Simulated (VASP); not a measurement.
ScIn: relaxation of the atoms with PBE+D3

Slab: ScIn, a slab with vacuum.

```xyz
6
Lattice="3.1949 0.0000 0.0000 0.0000 3.1949 0.0000 0.0000 0.0000 25.9493" Properties=species:S:1:pos:R:3 pbc="T T T"
In    1.5975    1.5975    7.5000
In    1.5975    1.5975   11.8797
In    1.5975    1.5975   16.2595
Sc    0.0000    0.0000    9.6899
Sc    0.0000    0.0000   14.0696
Sc    0.0000    0.0000   18.4493
```

```
Program                   : VASP 6.6.1
Task                      : relaxation of the atoms
Functional                : PBE
Dispersion                : D3
Potentials or basis       : VASP PAW PBE potentials, release 64 (In_d, Sc_sv)
Cutoff                    : 520 eV
k mesh                    : 6 × 6 × 1
Occupations               : fermi-dirac, width 0.05 eV
Spin                      : no spin polarisation
Dipole correction         : yes
Atoms held fixed (from 0) : [0, 3, 1]
Further INCAR settings    : ALGO = Fast; EDIFF = 1e-06; IBRION = 2; EDIFFG = -0.005; NSW = 60
```

```yaml
Energy_gained_by_relaxing: 1.7 meV/atom
Ionic_steps: 16
Band_gap_on_the_k_mesh: none (metal or under the smearing width)
Dispersion_energy_per_atom: -0.225 eV
```

The path:
```tsv
step	energy change (eV)	largest force (eV/Å)	pressure (GPa)
1	0.0000	0.2851	-1.11
2	-0.0014	0.2852	-1.09
3	-0.0034	0.2861	-1.03
4	-0.0022	0.2865	-0.92
5	-0.0038	0.2845	-1.00
6	-0.0048	0.2826	-0.98
7	-0.0062	0.2799	-0.93
8	-0.0062	0.2733	-0.84
9	-0.0066	0.2769	-0.89
10	-0.0078	0.2790	-0.86
11	-0.0093	0.2844	-0.79
12	-0.0094	0.2965	-0.66
13	-0.0099	0.2891	-0.73
14	-0.0099	0.2890	-0.72
15	-0.0099	0.2885	-0.73
16	-0.0099	0.2901	-0.73
```

Final structure:
```
In Sc
1.0
     3.19494    0.00000    0.00000
     0.00000    3.19494    0.00000
     0.00000    0.00000   25.94934
In Sc
3 3
Direct
  0.50000 0.50000 0.28902
  0.50000 0.50000 0.45780
  0.50000 0.50000 0.62370
  0.00000 0.00000 0.37341
  0.00000 0.00000 0.54075
  0.00000 0.00000 0.70568
```

Levels at points of the mesh, in eV from the Fermi level:
| k point | band 32 | band 33 | band 34 | band 35 | band 36 | band 37 | band 38 | band 39 | band 40 | band 41 |
| --- | --- | --- | --- | --- | --- | --- | --- | --- | --- | --- |
| (0.00, 0.00, 0.00) | -3.11 | -1.70 | -0.19 | -0.16 | -0.14 | -0.10 | 0.23 | 0.80 | 1.20 | 1.78 |
| (0.50, 0.00, 0.00) | -3.34 | -2.50 | -1.40 | -1.16 | -0.46 | -0.02 | 0.14 | 0.15 | 0.29 | 1.73 |
| (0.50, 0.50, 0.00) | -1.90 | -1.46 | -1.46 | -0.64 | -0.64 | -0.37 | 0.79 | 0.91 | 0.99 | 0.99 |

It took 19 min on 1 thread of AMD EPYC 9R45 96-Core Processor (Zen 5), with other jobs on the host, peak memory 0.37 GiB.
